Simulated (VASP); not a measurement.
EuAl4Si2Rh:

```xyz
8
Lattice="4.1760 0.0000 0.0000 0.0000 4.1760 0.0000 0.0000 0.0000 8.2890" Properties=species:S:1:pos:R:3 pbc="T T T"
Eu    0.0000    0.0000    4.1445
Al    0.0000    2.0880    1.3926
Al    2.0880    0.0000    1.3926
Al    0.0000    2.0880    6.8964
Al    2.0880    0.0000    6.8964
Si    2.0880    2.0880    2.9625
Si    2.0880    2.0880    5.3265
Rh    0.0000    0.0000    0.0000
```

Base run:

```yaml
Program: VASP 6.6.1
Functional: PBE
Potentials_or_basis: VASP PAW PBE potentials, release 64 (Eu, Al, Si, Rh_pv)
Cutoff: 520 eV
k_mesh: 6 × 6 × 3
Occupations: fermi-dirac, width 0.02 eV
Spin: collinear spin, ferromagnetic start
Starting_moments: "[7.0, 0.0, 0.0, 0.0, 0.0, 0.0, 0.0, 0.0] μB"
Hubbard_terms: Eu f U = 6.0 eV
```

Its results: band gap on the k mesh none (metal or under the smearing width); pressure 1.4 GPa; net moment 7.00 μB per cell; site moments Eu +6.69; Al -0.00; Si -0.01; Rh -0.01 μB; largest force 0.086 eV/Å.

Q: The run is repeated on the same cell with these changes: functional from PBE to r2SCAN; hubbard terms from Eu f U = 6.0 eV to none. What comes out?

A: Band gap on the k mesh none (metal or under the smearing width); pressure -1.2 GPa; net moment 6.80 μB per cell; site moments Eu +6.46; Al -0.01; Si -0.03; Rh -0.02 μB; largest force 0.083 eV/Å.

Several settings changed at once, so the effect can't be laid on one alone.

Caveats: spin-orbit coupling is left out, which moves the levels of the heavy elements; the PAW data sets were made with another functional, which shifts forces and pressure a little (some runs); without U or exact exchange the f levels are misplaced, which can close gaps and shift moments and volumes (some runs).

Not every run made on this cell is shown here.

Of two timed runs behind this (inputs of 8 atoms), the shorter took 3.2 min of wall time and the longer 9.6 min, on one MPI rank of Intel Xeon 6975P-C (Granite Rapids). Launch command: `mpirun -np 1 vasp_std > vasp.out`. The hosts were shared with other jobs.
